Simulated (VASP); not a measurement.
The system is LiRh.

```
Rh Li
1.0
     2.65230    0.00000    0.00000
    -1.32615    2.29696    0.00000
     0.00000    0.00000    4.32660
Rh Li
1 1
Cartesian
  1.3262 0.7657 0.0000
  0.0000 0.0000 2.1633
```

The cell comes from a database or a generator and needn't be the stable form of this composition.

```yaml
Program: VASP 6.6.1
Task: relaxation of cell and atoms
Functional: SCAN
Potentials_or_basis: VASP PAW PBE potentials, release 64 (Rh_pv, Li_sv)
Cutoff: 600 eV
k_mesh: 11 × 11 × 6
Occupations: fermi-dirac, width 0.05 eV
Spin: no spin polarisation
```

At the start: pressure -3.4 GPa; volume 13.18 Å³/atom.

Where does the relaxation end?

Over 4 steps the energy falls by 3.7 meV/atom and the volume is 12.86 Å³/atom (-2.4 %); space group P-6m2 (No. 187, to 0.05 Å).

The path:
```
step  energy change (eV)  largest force (eV/Å)  pressure (GPa)  volume (Å³)
   1              0.0000                0.0000           -3.39        26.36
   2             -0.0025                0.0000            2.65        25.31
   3             -0.0073                0.0000           -0.39        25.79
   4             -0.0073                0.0000            0.00        25.72
```

Final structure:
```yaml
crystal:
  lattice:
    - [2.62375, 0.00000, 0.00000]
    - [-1.31188, 2.27224, 0.00000]
    - [0.00000, 0.00000, 4.31465]
  atoms:
    - { symbol: Rh, position: [0.66667, 0.33333, 0.00000] }
    - { symbol: Li, position: [0.00000, 0.00000, 0.50000] }
```

Caveat: the cutoff is under 1.25 times the usual one of these potentials, so pressure, stress and relaxed cells hold a basis-set (Pulay) error; the PAW data sets were made with another functional, which shifts forces and pressure a little.

Run time: the SCAN cell relaxation behind this (2 atoms in its input) took 4.1 min (wall time) on one MPI rank of Intel Xeon Platinum 8488C (Sapphire Rapids). The command was `mpirun -np 1 vasp_std > vasp.out`. The host was shared, so the time is rough.
